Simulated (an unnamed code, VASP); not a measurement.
# MoSe2 in two plane-wave programs

One calculation is typed for both programs; each brings its own data sets. How far apart do they land? The cell is taken from a series of runs on this material, whose earlier steps may have relaxed, scaled, displaced or heated it; both programs get it as it stands.

Method: plane waves, with VASP 6.6.1 beside it; PBEsol, in the unnamed code.

**1. The structure**

It takes space group P6_3/mmc (No. 194, hexagonal). Conventional cell: a = 3.268 Å, b = 3.268 Å, c = 13.109 Å, α = 90.00°, β = 90.00°, γ = 120.00°. Mo has 6 Se at 2.52 Å nearest. Nearest to Se lie 3 Mo at 2.52 Å. Farther neighbours and most contacts between anions are not listed.

**2. The unnamed code: dielectric response, PBEsol**

The unnamed code runs on its PAW soft_1 files.

The response to a field tests empty states and converges slowly with the mesh.

Contents of input.yaml:

```yaml
crystal:
  lattice:
    - [3.2684754721, 0.0, 0.0]
    - [-1.6342377361, 2.8305827905, 0.0]
    - [0.0, 0.0, 13.1086282439]
  atoms:
    - { symbol: Mo, position: [0.6666666667, 0.3333333333, 0.75] }
    - { symbol: Mo, position: [0.3333333333, 0.6666666667, 0.25] }
    - { symbol: Se, position: [0.6666666667, 0.3333333333, 0.3770001123] }
    - { symbol: Se, position: [0.3333333333, 0.6666666667, 0.8770001123] }
    - { symbol: Se, position: [0.6666666667, 0.3333333333, 0.1229998877] }
    - { symbol: Se, position: [0.3333333333, 0.6666666667, 0.6229998877] }
kpoints:
  mp_grid: { grid: [8, 8, 2] }
scf:
  occupations: { method: fixed }
hamiltonian:
  xc: pbesol
  pseudopotentials: { kind: paw, paw: { folder: soft_1 }, xc_functional: pbe }
dielectric: {}
```

Run with:

```sh
> dft run input.yaml --threads 4 --pin off --max-ram 8192MiB --backend cpu --events-out ev --progress --plain --runs-dir out
```

Numbers of over 12 decimals in the logs are rounded to 6 here.

The program printed:

```text
Engine: dft, x86_64-unknown-linux-gnu
Pseudopotentials: kind: paw
Pseudopotential: Mo, paw, valence charge 14, recommended cutoff 420 eV (normal), soft_1/Mo.paw
Pseudopotential: Se, paw, valence charge 16, recommended cutoff 420 eV (normal), soft_1/Se.paw
Functional definition: PBEsol
  exchange = pbesol_x
  correlation = pbesol_c
Crystal: 6 atoms, lattice volume = 121.277 Å³
Basis set: ecut = 420 eV, 2419 PW (Γ), exchange–correlation on 48×48×180 points (8 copies of the dense FFT grid, shifted against one another)
Bands: 56, of which v1, the nominal top of the filled ones, is band 46 counted from 1 (45 counted from 0)
Symmetry: 24 space group operations
k-points: 42 of 128 (irreducible under 2 space group operations, time reversal used)
Non-local potential: Mo, projectors of the file, l = 0: 3, l = 1: 2, l = 2: 2, l = 3: 1
Non-local potential: Se, projectors of the file, l = 0: 2, l = 1: 2, l = 2: 3, l = 3: 1
PAW form: soft (Blöchl's): semilocal exchange-correlation on the pseudo side does not see the compensation charge
PAW frozen core: Mo, regenerated for the run's functional, and the local potential with it (the file was generated under x = pbe(κ = 0.804, μ = 0.219515), c = pbe(β = 0.066725))
PAW frozen core: Se, regenerated for the run's functional, and the local potential with it (the file was generated under x = pbe(κ = 0.804, μ = 0.219515), c = pbe(β = 0.066725))
PAW one-centre angular grid: Mo, 590 points (default); XC on 64 Gauss nodes
PAW one-centre angular grid: Se, 590 points (default); XC on 64 Gauss nodes
Initial density: superposition of atomic densities (chi_scale 0.1, normalization cell, long waves kept (reshape's long-wave potential 0.09 eV rms))
Initial wavefunctions: pseudopotential atomic-orbital guess
Functional: x = pbesol(κ = 0.804, μ = 0.123457), c = pbesol(β = 0.046)
SCF iter   1: F=—  HF=-31497.777686 eV  |F-HF|=—  |Δ(HF+E_count)|=         —  Δρ=4.34e-2  dr2=5.98e0  ethr=3.10e-3  ⟨swp⟩=4.9  Hψ=7221  notcnv=0  defer=266
preconditioner: auto → Resta (q_TF=auto, 2.606 Å⁻¹)  ε∞=6.3  [insulator: Δε(μ)=0.916 eV  Ē_g=8.799 eV  n_scr=40 (ndim 8)  ℏωp=20.2 eV  f_vac=0.024  ε∞_Penn≈6.3]
SCF iter   2: F=—  HF=-31496.647993 eV  |F-HF|=—  |Δ(HF+E_count)|=    1.13e0  Δρ=2.67e-2  dr2=1.52e0  ethr=3.10e-3  ⟨swp⟩=2.0  Hψ=3223  notcnv=0  defer=204
SCF iter   3: F=—  HF=-31496.266471 eV  |F-HF|=—  |Δ(HF+E_count)|=   3.82e-1  Δρ=1.35e-2  dr2=6.67e-1  ethr=1.65e-3  ⟨swp⟩=2.5  Hψ=3510  notcnv=0  defer=172
SCF iter   4: F=—  HF=-31496.180693 eV  |F-HF|=—  |Δ(HF+E_count)|=   8.58e-2  Δρ=3.52e-3  dr2=1.86e-2  ethr=7.25e-4  ⟨swp⟩=2.0  Hψ=2801  notcnv=0  defer=302
SCF iter   5: F=—  HF=-31496.179931 eV  |F-HF|=—  |Δ(HF+E_count)|=   7.62e-4  Δρ=8.11e-4  dr2=2.66e-3  ethr=2.02e-5  ⟨swp⟩=2.2  Hψ=3746  notcnv=0  defer=334
SCF iter   6: F=—  HF=-31496.180270 eV  |F-HF|=—  |Δ(HF+E_count)|=   3.39e-4  Δρ=2.83e-4  dr2=1.55e-4  ethr=2.89e-6  ⟨swp⟩=2.0  Hψ=4147  notcnv=0  defer=334
SCF iter   7: F=—  HF=-31496.180281 eV  |F-HF|=—  |Δ(HF+E_count)|=   1.05e-5  Δρ=1.02e-4  dr2=1.69e-5  ethr=1.69e-7  ⟨swp⟩=2.0  Hψ=4116  notcnv=0  defer=170
SCF iter   8: F=—  HF=-31496.180280 eV  |F-HF|=—  |Δ(HF+E_count)|=   7.08e-7  Δρ=4.95e-5  dr2=2.35e-6  ethr=1.84e-8  ⟨swp⟩=2.0  Hψ=4116  notcnv=0  defer=84
SCF iter   9: F=—  HF=-31496.180279 eV  |F-HF|=—  |Δ(HF+E_count)|=   1.47e-6  Δρ=9.75e-6  dr2=1.02e-7  ethr=2.56e-9  ⟨swp⟩=2.0  Hψ=3020  notcnv=0  defer=84
SCF iter  10: F=—  HF=-31496.180279 eV  |F-HF|=—  |Δ(HF+E_count)|=   1.51e-7  Δρ=2.31e-6  dr2=5.91e-9  ethr=1.11e-10  ⟨swp⟩=2.0  Hψ=2968  notcnv=0  defer=84
SCF iter  11: F=—  HF=-31496.180279 eV  |F-HF|=—  |Δ(HF+E_count)|=   8.81e-9  Δρ=5.75e-7  dr2=3.23e-10  ethr=6.43e-12  ⟨swp⟩=2.0  Hψ=4112  notcnv=0  defer=84
SCF iter  12: F=-31496.180279 eV  HF=-31496.180279 eV  |F-HF|=1.09e-11  |Δ(HF+E_count)|=  1.86e-10  Δρ=1.51e-7  dr2=3.48e-11  ethr=1.00e-12  ⟨swp⟩=10.6  Hψ=7433  notcnv=0
SCF 1 converged in 12 iterations: F = -31496.180279 eV  dr2 = 3.48e-11
  greatest PAW one-centre occupation: 1.000 electrons in one spin orbital (limit 2), on the Se atom at site 4 (counted from 0), in its partial waves of l = 2
NSCF: frozen V_eff on 2 k-points
DFPT response loops at Γ: preconditioner auto → Resta (q_TF=auto, 2.606 Å⁻¹)  ε∞=7.8 (no band partly filled); β = 1.00, the filter's whole step (`scf.mixing.beta` (0.50) is not read by the response loops at its default; to damp them type it under 1.00, their step now; it binds the ground state too); Broyden in place of MSR1
── the response to a field inside a basis, on 8×8×2 k-points: an SCF that follows is theirs, and a resumed run solves both again ──
Bands: 47, of which v1, the nominal top of the filled ones, is band 46 counted from 1 (45 counted from 0)
k-points: 20 of 128 (irreducible under 8 space group operations)
Initial density: handed on by an earlier stage of this run
Initial wavefunctions: pseudopotential atomic-orbital guess (no wavefunctions were taken with the density)
Eigensolver: Dense (20 Hₖ)
SCF iter   1: F=—  HF=-31495.944069 eV  |F-HF|=—  |Δ(HF+E_count)|=         —  Δρ=5.28e-4  dr2=1.25e-4  ethr=1.00e-1
preconditioner: auto → Resta (q_TF=auto, 2.606 Å⁻¹)  ε∞=9.9  [insulator: Δε(μ)=1.097 eV  Ē_g=6.789 eV  n_scr=40 (ndim 8)  ℏωp=20.2 eV  f_vac=0.050  ε∞_Penn≈9.9]
SCF iter   2: F=—  HF=-31495.944122 eV  |F-HF|=—  |Δ(HF+E_count)|=   5.36e-5  Δρ=3.08e-4  dr2=4.93e-5  ethr=1.36e-7
SCF iter   3: F=—  HF=-31495.944148 eV  |F-HF|=—  |Δ(HF+E_count)|=   2.63e-5  Δρ=8.09e-5  dr2=1.43e-5  ethr=5.36e-8
SCF iter   4: F=—  HF=-31495.944147 eV  |F-HF|=—  |Δ(HF+E_count)|=   1.73e-6  Δρ=2.57e-5  dr2=1.06e-6  ethr=1.56e-8
SCF iter   5: F=-31495.944147 eV  HF=-31495.944147 eV  |F-HF|=3.51e-8  |Δ(HF+E_count)|=   3.95e-7  Δρ=4.73e-6  dr2=6.07e-8  ethr=1.15e-9
SCF 1 converged in 5 iterations: F = -31495.944147 eV  dr2 = 6.07e-8
  greatest PAW one-centre occupation: 1.000 electrons in one spin orbital (limit 2), on the Se atom at site 2 (counted from 0), in its partial waves of l = 2
DFPT response loops at Γ: preconditioner auto → Resta (q_TF=auto, 2.606 Å⁻¹)  ε∞=7.4 (no band partly filled); β = 1.00, the filter's whole step (`scf.mixing.beta` (0.50) is not read by the response loops at its default; to damp them type it under 1.00, their step now; it binds the ground state too); Broyden in place of MSR1
SCF converged after 12 iterations
Free energy (F): -31496.180279 eV
Harris-Foulkes:  -31496.180279 eV  (|F-HF|=1.09e-11)
Internal energy: -31496.180279 eV  (E = F + TS)
E sigma→0 (E₀):  -31496.180279 eV
Fermi energy:    11.846700 eV
--- Per-component energies (eV) ---
  E_band       = -1675.636528
  E_kinetic    = 1290.573298
  E_local      = -12910.673658  (includes V_loc(G=0)·N_el)
  E_nonlocal   = -1109.456800
  E_hartree    = 6467.444374
  E_xc         = -690.501570
  E_vxc        = -802.150674  (∫ρ·V_xc dr)
  E_paw        = -14654.060492  (= ΣΔE_a)
  E_vpaw       = -1078.816080  (= ΣTr[D̂ρ^β])
  E_aug_tail   = -0.001428  (compensation charges beyond the density's cutoff)
  E_ewald      = -9893.956409
  E_core_change = 4.452407  (= ΣΔE_core)
  E_smearing   = -0.000000  (= −TS)
  E_closure    = -0.000000  (closes the sum)
  Σ components = -31496.180279   (vs F -31496.180279, Δ=0.00e0)
--- Band table (eV; the first three rows and the last of 42) ---
  k-point 0: bands = [... 42 lower, 10.4397, 10.7545, 10.9590, 11.8467, 14.4832, 14.4832, 14.5403, 14.5403, ... 6 higher]
  k-point 1: bands = [... 42 lower, 10.4210, 10.4210, 11.6450, 11.6450, 14.5007, 14.5007, 14.5007, 14.5007, ... 6 higher]
  k-point 2: bands = [... 42 lower, 10.3825, 10.7971, 11.2149, 11.5186, 13.8943, 14.0166, 14.1674, 14.2231, ... 6 higher]
  k-point 41: bands = [... 42 lower, 9.8190, 9.8190, 11.1058, 11.1058, 13.3780, 13.3780, 13.9685, 13.9685, ... 6 higher]
--- Dielectric response (ions clamped): 3 representative field directions + reference, inside a basis on a mesh of 128 k-points (Σ response iterations 18) ---
  ε∞ (high-frequency dielectric tensor):
       16.370598     0.000000    -0.000000
        0.000000    16.370598    -0.000000
       -0.000000    -0.000000     7.607654
  Born effective charges Z* (e; rows j = field, columns β = displacement):
    site 0:
        -1.86301   -0.00000   -0.00000
        -0.00000   -1.86301    0.00000
        -0.00000    0.00000   -0.98662
    site 1:
        -1.86301   -0.00000   -0.00000
        -0.00000   -1.86301    0.00000
        -0.00000    0.00000   -0.98662
    site 2:
         0.93151    0.00000    0.00000
         0.00000    0.93151   -0.00000
         0.00000   -0.00000    0.49331
    site 3:
         0.93151    0.00000   -0.00000
         0.00000    0.93151   -0.00000
        -0.00000   -0.00000    0.49331
    site 4:
         0.93151    0.00000   -0.00000
         0.00000    0.93151   -0.00000
        -0.00000   -0.00000    0.49331
    site 5:
         0.93151    0.00000    0.00000
         0.00000    0.93151   -0.00000
         0.00000   -0.00000    0.49331
  Z* charge neutrality: 4.582e-2 e pre-enforcement
  solved inside a basis spanned on kpoints, on 8×8×2 k-points, its susceptibility summed on 14×14×4: ε∞ is read to err by 9.4e-2, Z* by 2.9e-2 e (field_mesh: kpoints solves on kpoints); Z* is corrected for what the basis lacks
```

Wall time 2.2 min (4 threads of Intel Xeon at 2.50GHz (Skylake/Cascade Lake), shared host); peak memory 1.5 GiB.

[end of part 1 of 2]

[Lines on the potential files, build, host, timing and source positions are cut from VASP's logs without a mark.]

[Logs are printed without paths, hosts, clocks, repeated set-up lines and the standing remarks that a program may print on its own settings, such as how far it seeks lower states.]

[Hosts, paths, dates, database ids (printed as entryN), source tags and the programs' standing remarks are cut or masked in the printed files.]

[VASP runs that did not converge can be left out without a line of their own.]
